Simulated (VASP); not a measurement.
# CdAg (R-3m) in VASP: single point with r2SCAN

Aim: the single point of CdAg with r2SCAN.

Program: VASP 6.6.1. These are calculated values, not measurements. Logs are shortened: lines on timing, memory, paths and dates and some standing lists are left out, and cuts for length are marked.

## (1) The cell of the first run

Symmetry: R-3m, No. 166, trigonal system. The conventional cell has a = 3.021 Å, b = 3.021 Å, c = 14.290 Å, α = 90.00°, β = 90.00°, γ = 120.00°. Within 3.9 Å of Cd (site symmetry -3m) lie 6 Ag at 2.95 Å and 6 Cd at 3.02 Å. Ag (site symmetry -3m) has 6 Cd at 2.95 Å and 6 Ag at 3.02 Å within 3.9 Å.

## (2) Single point, r2SCAN

The input, POSCAR:

```
CdAg
1.0
    3.0211158547      0.0000000000      0.0000000000
   -1.5105579273      2.6163630779      0.0000000000
    0.0000000000      0.0000000000     14.2901746991
Cd Ag
3 3
Direct
    0.6666666667      0.3333333333      0.8333333333
    0.3333333333      0.6666666667      0.1666666667
    0.0000000000      0.0000000000      0.5000000000
    0.0000000000      0.0000000000      0.0000000000
    0.6666666667      0.3333333333      0.3333333333
    0.3333333333      0.6666666667      0.6666666667
```

The input, INCAR.step1:

```
PREC = Accurate ; ENCUT = 520
ISMEAR = 0 ; SIGMA = 0.1
LREAL = False ; LASPH = True
NELM = 80 ; NBANDS = 44
GGA = PE ; ALGO = Normal
EDIFF = 1E-4 ; LWAVE = True
LCHARG = False
```

The input, INCAR.step2:

```
PREC = Accurate ; ENCUT = 520
EDIFF = 1E-6 ; ISMEAR = 0
SIGMA = 0.1 ; LREAL = False
LASPH = True ; NELM = 80
ALGO = Normal ; ISIF = 2
LWAVE = False ; LCHARG = False
METAGGA = R2SCAN ; LMIXTAU = True
NBANDS = 44 ; ISTART = 1
```

The input, KPOINTS:

```
Automatic mesh
0
Gamma
  15 15 4
```

Potentials or basis: VASP PAW PBE potentials, release 64 (Cd, Ag).

Started as:

```console
$ cat potpaw_PBE.64/Cd/POTCAR potpaw_PBE.64/Ag/POTCAR > POTCAR
$ cp INCAR.step1 INCAR
$ mpirun -np 1 vasp_std > vasp.out
$ cp INCAR.step2 INCAR
$ mpirun -np 1 vasp_std > vasp.out
```

OUTCAR:

```text
PREC = Accurate
   ENCUT = 520
   EDIFF = 1E-6
   ISMEAR = 0
   LREAL = False
   LASPH = True
   NELM = 80
   ISIF = 2
   METAGGA = R2SCAN
   ISTART = 1

 ion  position               nearest neighbor table
   1  0.667  0.333  0.833-   6 2.95   6 2.95   6 2.95   4 2.95   4 2.95   4 2.95
   2  0.333  0.667  0.167-   5 2.95   5 2.95   5 2.95   4 2.95   4 2.95   4 2.95
   3  0.000  0.000  0.500-   5 2.95   6 2.95   6 2.95   5 2.95   5 2.95   6 2.95
   4  0.000  0.000  0.000-   1 2.95   2 2.95   2 2.95   1 2.95   1 2.95   2 2.95
   5  0.667  0.333  0.333-   2 2.95   2 2.95   2 2.95   3 2.95   3 2.95   3 2.95
   6  0.333  0.667  0.667-   1 2.95   1 2.95   1 2.95   3 2.95   3 2.95   3 2.95

  LATTYP: Found a hexagonal cell.
 ALAT       =     3.0211158547
 C/A-ratio  =     4.7300982109

  Lattice vectors:

 A1 = (   3.0211158547,   0.0000000000,   0.0000000000)
 A2 = (  -1.5105579273,   2.6163630779,   0.0000000000)
 A3 = (   0.0000000000,   0.0000000000,  14.2901746991)

Analysis of symmetry for initial positions (statically):
=====================================================================
 Subroutine PRICEL returns following result:

  LATTYP: Found a trigonal (rhomboedric) cell.
 ALAT       =     5.0726994353
 COS(alpha) =     0.8226519148

  Lattice vectors:

 A1 = (   1.5105579276,  -0.8721210261,  -4.7633915673)
 A2 = (  -1.5105579280,  -0.8721210256,  -4.7633915645)
 A3 = (   0.0000000003,   1.7442420518,  -4.7633915673)

   3 primitive cells build up your supercell.

 Routine SETGRP: Setting up the symmetry group for a
 hexagonal supercell.

 Subroutine GETGRP returns: Found 12 space group operations
 (whereof 12 operations were pure point group operations)
 out of a pool of 24 trial point group operations.

The static configuration has the point symmetry D_3d.

Analysis of symmetry for dynamics (positions and initial velocities):
=====================================================================
 Subroutine PRICEL returns following result:

  LATTYP: Found a trigonal (rhomboedric) cell.
 ALAT       =     5.0726994353
 COS(alpha) =     0.8226519148

  Lattice vectors:

 A1 = (   1.5105579276,  -0.8721210261,  -4.7633915673)
 A2 = (  -1.5105579280,  -0.8721210256,  -4.7633915645)
 A3 = (   0.0000000003,   1.7442420518,  -4.7633915673)

   3 primitive cells build up your supercell.

 Routine SETGRP: Setting up the symmetry group for a
 hexagonal supercell.

 Subroutine GETGRP returns: Found 12 space group operations
 (whereof 12 operations were pure point group operations)
 out of a pool of 24 trial point group operations.

The dynamic configuration has the point symmetry D_3d.

 Subroutine INISYM returns: Found 12 space group operations
 (whereof 12 operations are pure point group operations),
 and found     3 'primitive' translations

----------------------------------------------------------------------------------------

                                     Primitive cell

  volume of cell :      37.6514

  direct lattice vectors                    reciprocal lattice vectors
     1.510557928 -0.872121026 -4.763391567     0.331003526 -0.191104975 -0.069978151
    -1.510557928 -0.872121026 -4.763391564    -0.331003526 -0.191104975 -0.069978151
     0.000000000  1.744242052 -4.763391567    -0.000000000  0.382209950 -0.069978151

  length of vectors
     5.072699435  5.072699433  5.072699435     0.388563234  0.388563234  0.388563234

  position of ions in fractional coordinates (direct lattice)
     0.500000000  0.500000000  0.500000000
     0.000000000  0.000000000  0.000000000

  ion indices of the primitive-cell ions
   primitive index   ion index
                 1           1
                 2           4

----------------------------------------------------------------------------------------

 KPOINTS: Automatic mesh

Automatic generation of k-mesh.
 Grid dimensions read from file:
 generate k-points for:   15   15    4

 Generating k-lattice:

  Cartesian coordinates                     Fractional coordinates (reciprocal lattice)
     0.022066902  0.012740332  0.000000000     0.066666667  0.000000000  0.000000000
     0.000000000  0.025480663  0.000000000     0.000000000  0.066666667  0.000000000
     0.000000000  0.000000000  0.017494538     0.000000000  0.000000000  0.250000000

  Length of vectors
     0.025480663  0.025480663  0.017494538

  Shift w.r.t. Gamma in fractional coordinates (k-lattice)
     0.000000000  0.000000000  0.000000000

 Subroutine IBZKPT returns following result:
 ===========================================

 Found    100 irreducible k-points:

 Following reciprocal coordinates:
            Coordinates               Weight
  0.000000  0.000000  0.000000      1.000000
  0.066667  0.000000  0.000000      6.000000
  0.133333  0.000000  0.000000      6.000000
  0.200000  0.000000  0.000000      6.000000
  0.266667  0.000000  0.000000      6.000000
  0.333333 -0.000000  0.000000      6.000000
[... 16 lines left out ...]
  0.333333  0.200000  0.000000     12.000000
  0.400000  0.200000  0.000000      6.000000
 [... further k-points ...]
   k-points           NKPTS =    100   k-points in BZ     NKDIM =    100   number of bands    NBANDS=     44
   number of dos      NEDOS =    301   number of ions     NIONS =      6
   total plane-waves  NPLWV =  62208
   dimension x,y,z NGX =    24 NGY =   24 NGZ =  108
   dimension x,y,z NGXF=    48 NGYF=   48 NGZF=  216
   ions per type =               3   3
   NGX,Y,Z   is equivalent  to a cutoff of  13.21, 13.21, 12.56 a.u.
   NGXF,Y,Z  is equivalent  to a cutoff of  26.41, 26.41, 25.13 a.u.
 SYSTEM =  unknown system
   PREC   = accura    normal or accurate (medium, high low for compatibility)
   ISTART =      1    job   : 0-new  1-cont  2-samecut
   ICHARG =      0    charge: 1-file 2-atom 10-const
   ISPIN  =      1    spin polarized calculation?
   LNONCOLLINEAR =      F non collinear calculations
   LSORBIT =      F    spin-orbit coupling
   LASPH  =      T    aspherical Exc in radial PAW
   ENCUT  =  520.0 eV  38.22 Ry    6.18 a.u.   5.62  5.62 26.57*2*pi/ulx,y,z
   NELM   =     80;   NELMIN=  2; NELMDL=  0     # of ELM steps
   EDIFF  = 0.1E-05   stopping-criterion for ELM
   LREAL  =      F    real-space projection
   EDIFFG = 0.1E-04   stopping-criterion for IOM
   NSW    =      0    number of steps for IOM
   IBRION =     -1    ionic relax: 0-MD 1-quasi-New 2-CG
   NFREE  =      0    steps in history (QN), initial steepest desc. (CG)
   ISIF   =      2    stress and relaxation
   ISYM   =      2    0-nonsym 1-usesym 2-fastsym
   POTIM  = 0.5000    time-step for ionic-motion
   TEBEG  =    0.0;   TEEND  =   0.0 temperature during run
   PSTRESS=    0.0 pullay stress
   NELECT =      69.0000    total number of electrons
   NUPDOWN=      -1.0000    fix difference up-down
   EMIN   =  10.00;   EMAX   =-10.00  energy-range for DOS
   EFERMI =   0.00;   METHOD = LEGACY
   ISMEAR =     0;   SIGMA  =   0.10  broadening in eV -4-tet -1-fermi 0-gaus
   EFERMI_NEDOS =   21; number of points for ismear=-14 and -15
   IALGO  =     38    algorithm
   IMIX   =      4    mixing-type and parameters
     AMIX     =   0.40;   BMIX     =  1.00
     AMIX_MAG =   1.60;   BMIX_MAG =  1.00
  volume/ion in A,a.u.               =      18.83       127.04
  Fermi-wavevector in a.u.,A,eV,Ry     =   1.389068  2.624958 26.252581  1.929510
  Thomas-Fermi vector in A             =   2.513134
   LORBIT       =      0    0 simple, 1 ext, 2 COOP (PROOUT), +10 PAW based schemes
   METAGGA = R2SCAN    functional components
   LHFCALC =     F    Hartree Fock is set to
   AEXX    =    0.0000 exact exchange contribution
   IVDW    =     0    specifies the selected vdW correction
   LEPSILON=     F    determine dielectric tensor
   LRPA    =     F    only Hartree local field effects (RPA)
 non-spin polarized calculation
 Gauss-broadening in eV      SIGMA  =   0.10
  energy-cutoff  :      520.00
  volume of cell :      112.95
 maximum number of plane-waves:      3083
 NGX is ok and might be reduce to    24
   NGX = 11   NGY = 11   NGZ = 53

 number of electron      68.9999991 magnetization

 Free energy of the ion-electron system (eV)
  ---------------------------------------------------
  ext. energy  EPLUGINS =         0.00000000
  ---------------------------------------------------
  free energy    TOTEN  =      -124.57993224 eV

  energy without entropy =     -124.57185160  energy(sigma->0) =     -124.57589192

 E-fermi :   5.6424     XC(G=0): -12.5291

 val. band max:        5.6385656369   @ k =  -0.1333   0.4000   0.2500
 cond. band min:       5.6772180260   @ k =   0.1333   0.0667   0.0000
 fundamental gap:      0.0386523891
 Fermi energy:         5.6424193748

 k-point     1 :       0.0000    0.0000    0.0000
  band No.  band energies     occupation
      1      -4.5165      2.00000
      2      -4.4877      2.00000
      3      -4.4877      2.00000
      4      -4.0383      2.00000
      5      -4.0383      2.00000
      6      -4.0224      2.00000
[... 36 lines left out ...]
     43      20.6958      0.00000
     44      20.6958      0.00000

 k-point     2 :       0.0667    0.0000    0.0000
  band No.  band energies     occupation
      1      -4.4715      2.00000
      2      -4.4440      2.00000
      3      -4.4432      2.00000
      4      -4.0556      2.00000
      5      -4.0414      2.00000
      6      -4.0405      2.00000
[... 36 lines left out ...]
     43      19.3326      0.00000
     44      19.8787      0.00000

 k-point     3 :       0.1333    0.0000    0.0000
  band No.  band energies     occupation
      1      -4.3738      2.00000
      2      -4.3549      2.00000
      3      -4.3476      2.00000
      4      -4.0891      2.00000
      5      -4.0739      2.00000
      6      -4.0700      2.00000
[... 36 lines left out ...]
     43      18.7422      0.00000
     44      19.2158      0.00000

 k-point     4 :       0.2000    0.0000    0.0000
  band No.  band energies     occupation
      1      -4.3560      2.00000
      2      -4.3532      2.00000
      3      -4.3377      2.00000
      4      -4.0434      2.00000
      5      -4.0268      2.00000
      6      -4.0063      2.00000
[... 882 lines left out ...]
     43      11.7034      0.00000
     44      12.7631      0.00000

 k-point    23 :       0.3333    0.2000    0.0000
  band No.  band energies     occupation
      1      -4.3699      2.00000
      2      -4.3148      2.00000
      3      -4.2981      2.00000
      4      -4.2228      2.00000
      5      -4.1810      2.00000
      6      -4.1466      2.00000
[... 36 lines left out ...]
     43      11.2121      0.00000
     44      11.2533      0.00000

 k-point    24 :       0.4000    0.2000    0.0000
  band No.  band energies     occupation
      1      -4.3873      2.00000
      2      -4.3176      2.00000
      3      -4.3176      2.00000
      4      -4.2382      2.00000
      5      -4.1754      2.00000
      6      -4.1754      2.00000
[... 36 lines left out ...]
     43      10.7011      0.00000
     44      12.6248      0.00000

 [... further k-points ...]

------------------------ aborting loop because EDIFF is reached ----------------------------------------

  FORCE on cell =-STRESS in cart. coord.  units (eV):
  Direction    XX          YY          ZZ          XY          YZ          ZX
  --------------------------------------------------------------------------------------
  -------------------------------------------------------------------------------------
  Total        0.2775987      0.2775987      0.3973434      0.0000000     -0.0000000      0.0000000
  in kB        3.9375414      3.9375414      5.6360349      0.0000000     -0.0000000      0.0000000
  external PRESSURE =       4.5037059 kB  Pullay stress =       0.0000000 kB

 VOLUME and BASIS-vectors are now :
 -----------------------------------------------------------------------------
  energy-cutoff  :      520.00
  volume of cell :      112.95
      direct lattice vectors                 reciprocal lattice vectors
     3.021115855  0.000000000  0.000000000     0.331003526  0.191104975  0.000000000
    -1.510557927  2.616363078  0.000000000     0.000000000  0.382209950  0.000000000
     0.000000000  0.000000000 14.290174699     0.000000000  0.000000000  0.069978151

 POSITION                                       TOTAL-FORCE (eV/Angst)
 -----------------------------------------------------------------------------------
      1.51056      0.87212     11.90848        -0.000000      0.000000      0.000000
     -0.00000      1.74424      2.38170         0.000000      0.000000     -0.000000
      0.00000      0.00000      7.14509         0.000000      0.000000     -0.000000
      0.00000      0.00000      0.00000        -0.000000      0.000000     -0.000000
      1.51056      0.87212      4.76339         0.000000     -0.000000      0.000000
     -0.00000      1.74424      9.52678         0.000000      0.000000     -0.000000
 -----------------------------------------------------------------------------------
    total drift:                                0.000000      0.000000      0.000000

  FREE ENERGIE OF THE ION-ELECTRON SYSTEM (eV)
  ---------------------------------------------------
  free  energy   TOTEN  =      -124.5799322369 eV

  energy  without entropy=     -124.5718516035  energy(sigma->0) =     -124.57589192
```

Run time: 17 min. Hardware: 1 thread of AMD EPYC 9R45 (Zen 5), shared host; peak memory 0.5 GiB.

Results:

- Free energy: -124.5799 eV
- Pressure: 0.5 GPa
- Band gap on the k mesh: zero (an odd number of electrons rules out a gap without spin polarisation)

Caveat: the PAW data sets were made with another functional, which shifts forces and pressure a little.

The gap in the log of VASP goes by the Fermi energy; the results here count the filled bands.